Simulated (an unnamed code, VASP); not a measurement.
## CaSe: VASP beside the unnamed code

Aim: how closely do two programs agree when they are given the same cell, functional and k mesh? The structure shown is the end of the unnamed-code relaxation below.

Main program and level: unnamed code; plane waves, with VASP 6.6.1 beside it; HSE06.

## 1. Set-up

It takes space group Fm-3m (No. 225, cubic). The conventional cell has a = 5.943 Å, b = 5.943 Å, c = 5.943 Å, α = 90.00°, β = 90.00°, γ = 90.00°. Ca has 6 Se at 2.97 Å nearest. Se has 6 Ca at 2.97 Å nearest. Farther neighbours and most contacts between anions are not listed.

## 2. The unnamed code: relaxation, HSE06

The unnamed code runs on its default PAW (the set named soft_2) files.

This run makes the geometry at which the two programs are then compared.

input.yaml reads:

```yaml
crystal:
  lattice:
    - [0.0, 2.9702381052, 2.9702381052]
    - [2.9702381052, 0.0, 2.9702381052]
    - [2.9702381052, 2.9702381052, 0.0]
  atoms:
    - { symbol: Ca, position: [0.0, 0.0, 0.0] }
    - { symbol: Se, position: [0.5, 0.5, 0.5] }
kpoints:
  mp_grid: { grid: [6, 6, 6] }
hamiltonian:
  xc: hse06
scf:
  occupations: { method: gaussian, width: 0.02 }
output:
  forces: true
  stress: true
  eigenvalues: true
relax:
  adjacent_minimum: "off"
  f_tol: 0.005
  max_steps: 15
  cell: { stress_tol: 0.03 }
```

Run with:

```sh
> dft run input.yaml --threads 4 --pin off --max-ram 8192MiB --backend cpu --events-out ev --progress --plain --runs-dir out
```

Numbers of over 12 decimals in the logs are rounded to 6 here.

What it wrote:

```text
Engine: dft, x86_64-unknown-linux-gnu
Pseudopotentials: kind: paw
Pseudopotential: Ca, paw, valence charge 10, recommended cutoff 420 eV (normal), Ca.paw
Pseudopotential: Se, paw, valence charge 16, recommended cutoff 420 eV (normal), Se.paw
Functional definition: HSE06
  parameter a = 0.25
  parameter omega = 0.11/bohr
  exchange = pbe_x - a*pbe_x_sr(omega) + a*exact_x_sr(omega)
  correlation = pbe_c
Crystal: 2 atoms, lattice volume = 52.409 Å³
Basis set: ecut = 420 eV, 965 PW (Γ), exchange–correlation on 60×60×60 points (8 copies of the dense FFT grid, shifted against one another)
Bands: 17, of which v1, the nominal top of the filled ones, is band 13 counted from 1 (12 counted from 0)
Symmetry: 48 space group operations
Space group: Fm-3m (ITA 225), of the structure as read, at distance tolerance 3.7e-5 Å
k-points: 16 of 216
Non-local potential: Ca, projectors of the file, l = 0: 3, l = 1: 2, l = 2: 2
Non-local potential: Se, projectors of the file, l = 0: 2, l = 1: 2, l = 2: 3, l = 3: 1
PAW form: soft (Blöchl's): semilocal exchange-correlation on the pseudo side does not see the compensation charge
PAW frozen core: Ca, regenerated for the run's functional, and the local potential with it (the file was generated under x = pbe(κ = 0.804, μ = 0.219515), c = pbe(β = 0.066725))
PAW frozen core: Se, regenerated for the run's functional, and the local potential with it (the file was generated under x = pbe(κ = 0.804, μ = 0.219515), c = pbe(β = 0.066725))
PAW one-centre angular grid: Ca, 110 points (default); XC on 64 Gauss nodes
PAW one-centre angular grid: Se, 590 points (default); XC on 64 Gauss nodes
Initial density: superposition of atomic densities (neutral atoms: chi_scale 0, normalization atom), corrected by the library's trained network
Initial wavefunctions: pseudopotential atomic-orbital guess
Functional: x = pbe(κ = 0.804, μ = 0.219515), c = pbe(β = 0.066725), warm-up for x = pbe(κ = 0.804, μ = 0.219515) + 0.25 (exact − pbe) at short range (hse, ω = 0.207870 Å⁻¹), c = pbe(β = 0.066725); HSE06 as pw.x's `hse` composes it (authors' and Libxc's form: `xc: wpbeh`)
SCF iter   1: F=—  HF=-7290.002072 eV  |F-HF|=—  |Δ(HF+E_count)|=         —  Δρ=7.60e-4  dr2=5.24e-4  ethr=1.77e-3  ⟨swp⟩=15.1  Hψ=1400  notcnv=0
preconditioner: auto → none  [insulator: Δε(μ)=2.049 eV  Ē_g=8.852 eV  σ=0.020 eV  W_gap=1.00  n_scr=14 (ndim 8)  ℏωp=14.5 eV  f_vac=0.002  D(μ)=0.00/eV (n_scr^D=0)]
iter 2 solved again at ethr=1.78e-7 eV; its pass at ethr=2.02e-6 eV (dr2=4.62e-5 eV) is discarded
SCF iter   2: F=-7290.002253 eV  HF=-7290.002267 eV  |F-HF|=1.44e-5  |Δ(HF+E_count)|=   1.95e-4  Δρ=3.15e-4  dr2=4.64e-5  ethr=1.78e-7  ⟨swp⟩=2.4  Hψ=1513  notcnv=0  defer=3
SCF 1 stopped early in 2 iterations: F = -7290.002253 eV  dr2 = 4.64e-5
  greatest PAW one-centre occupation: 1.000 electrons in one spin orbital (limit 2), on the Se atom at site 1 (counted from 0), in its partial waves of l = 2
Initial density: handed on by an earlier stage of this run
Initial wavefunctions: those handed on with the density
Functional: x = pbe(κ = 0.804, μ = 0.219515) + 0.25 (exact − pbe) at short range (hse, ω = 0.207870 Å⁻¹), c = pbe(β = 0.066725); HSE06 as pw.x's `hse` composes it (authors' and Libxc's form: `xc: wpbeh`)
Exchange kernel: α = 0.2500, screened, ω = 0.2079 Å⁻¹, Wigner–Seitz truncation, v(0) = 1046.7910 eV·Å³, q-mesh 6×6×6, nearest image of the exchange supercell L = 25.20 Å, pair-density grid 15×15×15, without the augmentation charges, whose exchange is taken in its separable form by FFT convolution over the k-point mesh (sized by the pseudopotential files, 24×24×24 at the most), smooth part of the exact exchange by density-matrix convolution
Frozen-core exchange: fock
SCF iter   1: F=—  HF=-7292.548672 eV  |F-HF|=—  |Δ(HF+E_count)|=         —  Δρ=3.76e-3  dr2=1.67e-2  ethr=1.79e-6  ⟨swp⟩=9.2  Hψ=1376  notcnv=0
preconditioner: auto → none  [insulator: Δε(μ)=3.103 eV  Ē_g=10.674 eV  σ=0.020 eV  W_gap=1.00  n_scr=14 (ndim 8)  ℏωp=14.5 eV  f_vac=0.000  D(μ)=0.00/eV (n_scr^D=0)]
SCF iter   2: F=—  HF=-7292.537542 eV  |F-HF|=—  |Δ(HF+E_count)|=   1.11e-2  Δρ=2.06e-3  dr2=1.73e-3  ethr=1.79e-6  ⟨swp⟩=5.3  Hψ=1043  notcnv=0
SCF iter   3: F=—  HF=-7292.544286 eV  |F-HF|=—  |Δ(HF+E_count)|=   6.74e-3  Δρ=1.13e-3  dr2=5.24e-4  ethr=1.79e-6  ⟨swp⟩=4.8  Hψ=920  notcnv=0
SCF iter   4: F=—  HF=-7292.544099 eV  |F-HF|=—  |Δ(HF+E_count)|=   1.87e-4  Δρ=5.11e-4  dr2=8.32e-5  ethr=1.79e-6  ⟨swp⟩=3.2  Hψ=631  notcnv=0
SCF iter   5: F=—  HF=-7292.544083 eV  |F-HF|=—  |Δ(HF+E_count)|=   1.60e-5  Δρ=2.70e-5  dr2=1.81e-5  ethr=2.82e-7  ⟨swp⟩=2.8  Hψ=497  notcnv=0
SCF iter   6: F=—  HF=-7292.544295 eV  |F-HF|=—  |Δ(HF+E_count)|=   2.12e-4  Δρ=1.27e-4  dr2=1.77e-5  ethr=6.90e-10  ⟨swp⟩=5.8  Hψ=1066  notcnv=0
[...]
Frozen-core exchange: fock
SCF iter   1: F=—  HF=-7292.544408 eV  |F-HF|=—  |Δ(HF+E_count)|=         —  Δρ=1.03e-5  dr2=3.10e-8  ethr=2.32e-8  ⟨swp⟩=5.8  Hψ=684  notcnv=0
preconditioner: auto → none  [insulator: Δε(μ)=3.009 eV  Ē_g=10.514 eV  σ=0.020 eV  W_gap=1.00  n_scr=14 (ndim 8)  ℏωp=14.5 eV  f_vac=0.002  D(μ)=0.00/eV (n_scr^D=0)]
[...]
hybrid outer 3: dexx = +1.222e-12 eV, tail = 8.19e-13 eV, Δε = 7.23e-6 eV (about 9.25e-7 eV left of the loop's levels), ΔF = 8.84e-29 eV/Å (tail inf)
relax step   2: F+E_penalty+E_count = -7292.54440824 eV  Δ(F+E_penalty+E_count) = -1.892e-6 eV  max|allowed force component| = 1.420e-29 eV/Å  Δτ_max = 0.0000 Å  P = -0.017 GPa  Ω = 52.472 Å³  energy of the carried Pulay correction = -3.314e-6 eV  (12 SCF iters, accepted)
Exchange kernel: α = 0.2500, screened, ω = 0.2079 Å⁻¹, Wigner–Seitz truncation, v(0) = 1046.7919 eV·Å³, q-mesh 6×6×6, nearest image of the exchange supercell L = 25.21 Å, pair-density grid 15×15×15, without the augmentation charges, whose exchange is taken in its separable form by FFT convolution over the k-point mesh (sized by the pseudopotential files, 24×24×24 at the most), smooth part of the exact exchange by density-matrix convolution
Frozen-core exchange: fock
iter 1 solved again at ethr=1.00e-12 eV; its pass at ethr=1.00e-1 eV (dr2=1.21e-13 eV) is discarded
SCF iter   1: F=—  HF=-7292.544408 eV  |F-HF|=—  |Δ(HF+E_count)|=         —  Δρ=3.81e-8  dr2=1.88e-13  ethr=1.00e-12  ⟨swp⟩=18.8  Hψ=2131  notcnv=15  reapply=5
preconditioner: auto → none  [insulator: Δε(μ)=3.556 eV  Ē_g=11.292 eV  σ=0.020 eV  W_gap=1.00  n_scr=14 (ndim 8)  ℏωp=14.5 eV  f_vac=0.002  D(μ)=0.00/eV (n_scr^D=0)]
SCF iter   2: F=-7292.544408 eV  HF=-7292.544408 eV  |F-HF|=0.00e0  |Δ(HF+E_count)|=  9.09e-13  Δρ=1.80e-8  dr2=5.34e-14  ethr=1.00e-12  ⟨swp⟩=2.0  Hψ=480  notcnv=0
SCF 8 converged in 2 iterations: F = -7292.544408 eV  dr2 = 5.34e-14
hybrid outer 1: dexx = -2.842e-14 eV, tail = 9.58e-14 eV
Exchange kernel: α = 0.2500, screened, ω = 0.2079 Å⁻¹, Wigner–Seitz truncation, v(0) = 1046.7919 eV·Å³, q-mesh 6×6×6, nearest image of the exchange supercell L = 25.21 Å, pair-density grid 15×15×15, without the augmentation charges, whose exchange is taken in its separable form by FFT convolution over the k-point mesh (sized by the pseudopotential files, 24×24×24 at the most), smooth part of the exact exchange by density-matrix convolution
Frozen-core exchange: fock
SCF iter   1: F=—  HF=-7292.544408 eV  |F-HF|=—  |Δ(HF+E_count)|=         —  Δρ=1.84e-8  dr2=3.83e-14  ethr=1.00e-12  ⟨swp⟩=13.8  Hψ=1124  notcnv=0
preconditioner: auto → none  [insulator: Δε(μ)=3.014 eV  Ē_g=10.535 eV  σ=0.020 eV  W_gap=1.00  n_scr=14 (ndim 8)  ℏωp=14.5 eV  f_vac=0.002  D(μ)=0.00/eV (n_scr^D=0)]
SCF iter   2: F=-7292.544408 eV  HF=-7292.544408 eV  |F-HF|=1.82e-12  |Δ(HF+E_count)|=  9.09e-13  Δρ=8.86e-9  dr2=8.73e-15  ethr=1.00e-12  ⟨swp⟩=2.0  Hψ=480  notcnv=0
SCF 9 converged in 2 iterations: F = -7292.544408 eV  dr2 = 8.73e-15
  Residual-converged pass: ⟨swp⟩=2.1  Hψ=476  notcnv=0  max |occ|·‖R‖ = 8.3e-9 eV (tolerance 1.0e-8 eV)  dr2=8.67e-15  dr2_onsite=2.16e-15  max |Δocc| = 0.0e0
hybrid outer 2: dexx = +5.684e-14 eV, tail = 2.18e-14 eV, Δε = 7.10e-8 eV (about 7.10e-8 eV left of the loop's levels)
relax step   3: F+E_penalty+E_count = -7292.54440824 eV  Δ(F+E_penalty+E_count) = +0.000e0 eV  max|allowed force component| = 4.247e-29 eV/Å  Δτ_max = 0.0000 Å  P = -0.017 GPa  Ω = 52.472 Å³  stress off target by 1.72e-2 GPa  SCF on the basis re-selected at this cell (its energy is not comparable with the rows above)  (4 SCF iters)
basis re-selected at this cell: Δ(F+E_penalty+E_count) = +0.000e0 eV, ΔP = +0.000 GPa vs the last step (what re-selecting the basis moved, of the pressure what is left beyond the Pulay correction that the steps carried, after the strain that the cell walked since its last selection, with what the two solves' SCF thresholds leave and, on support functions, any second-order correction that the steps lacked; it is no me [...]
hybrid SCF converged: 2 outer / 4 inner (+0 warm-up), last move |dexx| = 5.68e-14 eV, tail = 2.18e-14 eV
Stability not checked: this state was not tested for a lower state beside it, because the functional holds exact exchange (a hybrid, or Hartree-Fock), whose exchange loop this test does not read (fock_operator; see scf.lower_state_search)
Free energy (F): -7292.544408 eV
Frozen-core exchange: fock
Harris-Foulkes:  -7292.544408 eV  (|F-HF|=1.82e-12)
Internal energy: -7292.544408 eV  (E = F + TS)
E sigma→0 (E₀):  -7292.544408 eV
Fermi energy:    7.863015 eV
--- Per-component energies (eV) ---
  E_band       = -583.891164
  E_kinetic    = 397.425344
  E_local      = -3220.611250  (includes V_loc(G=0)·N_el)
  E_nonlocal   = -534.267488
  E_hartree    = 1478.821440
  E_xc         = -194.682577
  E_vxc        = -216.085888  (∫ρ·V_xc dr)
  E_exx        = -97.115369  (= α·E_x^exact, valence–valence)
  E_paw        = -2720.982547  (= ΣΔE_a)
  E_vpaw       = 226.236572  (= ΣTr[D̂ρ^β])
  E_aug_tail   = -0.000595  (compensation charges beyond the density's cutoff)
  E_ewald      = -2399.908162
  E_core_change = -1.223205  (= ΣΔE_core)
  E_smearing   = -0.000000  (= −TS)
  E_closure    = 0.000000  (closes the sum)
  Σ components = -7292.544408   (vs F -7292.544408, Δ=-9.09e-13)
--- Forces (eV/Å), atoms counted from 1 ---
  atom   1  Ca    -0.00000000     0.00000000     0.00000000
  atom   2  Se    -0.00000000     0.00000000    -0.00000000
  max |Σ_I F_I| component: 9.18e-29 eV/Å
--- Stress (GPa, compression-positive) ---
       -0.017193      -0.000000      -0.000000
       -0.000000      -0.017193      -0.000000
       -0.000000      -0.000000      -0.017193
  P = ⅓ Tr σ = -0.0172 GPa (-0.172 kbar)
--- Band table (eV; the first three rows and the last of 16) ---
  k-point 0: bands = [... 9 lower, -6.4791, 6.3563, 6.3563, 6.3563, 10.5714, 11.2812, 11.2812, 11.2812]
  k-point 1: bands = [... 9 lower, -6.3029, 5.1327, 5.9764, 5.9764, 11.0506, 11.6783, 11.6783, 12.1893]
  k-point 2: bands = [... 9 lower, -5.9199, 3.4990, 5.3828, 5.3828, 11.2948, 12.6186, 12.6186, 13.7035]
  k-point 15: bands = [... 9 lower, -5.7516, 3.8687, 4.6606, 4.7539, 10.7509, 12.7235, 13.1263, 13.6395]
--- Relaxed structure (2 steps of the walk, 2 accepted, 1 SCFs on fresh bases) ---
  F+E_penalty+E_count = -7292.54440824 eV   max|allowed force component| = 4.247e-29 eV/Å   (the final SCF, on the basis selected at the relaxed cell)
  cell:  # Å, volume = 52.4718 Å³
    - [0, 2.971429, 2.971429]
    - [2.971429, 0, 2.971429]
    - [2.971429, 2.971429, 0]
  atoms:
    - { symbol: Ca, position: [0, 0, 0] }
    - { symbol: Se, position: [0.500000, 0.500000, 0.500000] }
```

It took 23 s on 4 threads of Intel Xeon Platinum 8559C (Emerald Rapids), shared host; peak memory 1.6 GiB.

(Continued in part 2 of 2.)

[Lines on the potential files, build, host, timing and source positions are cut from VASP's logs without a mark.]

[Logs are printed without paths, hosts, clocks, repeated set-up lines and the standing remarks that a program may print on its own settings, such as how far it seeks lower states.]

[Hosts, paths, dates, database ids (printed as entryN), source tags and the programs' standing remarks are cut or masked in the printed files.]

[VASP runs that did not converge can be left out without a line of their own.]
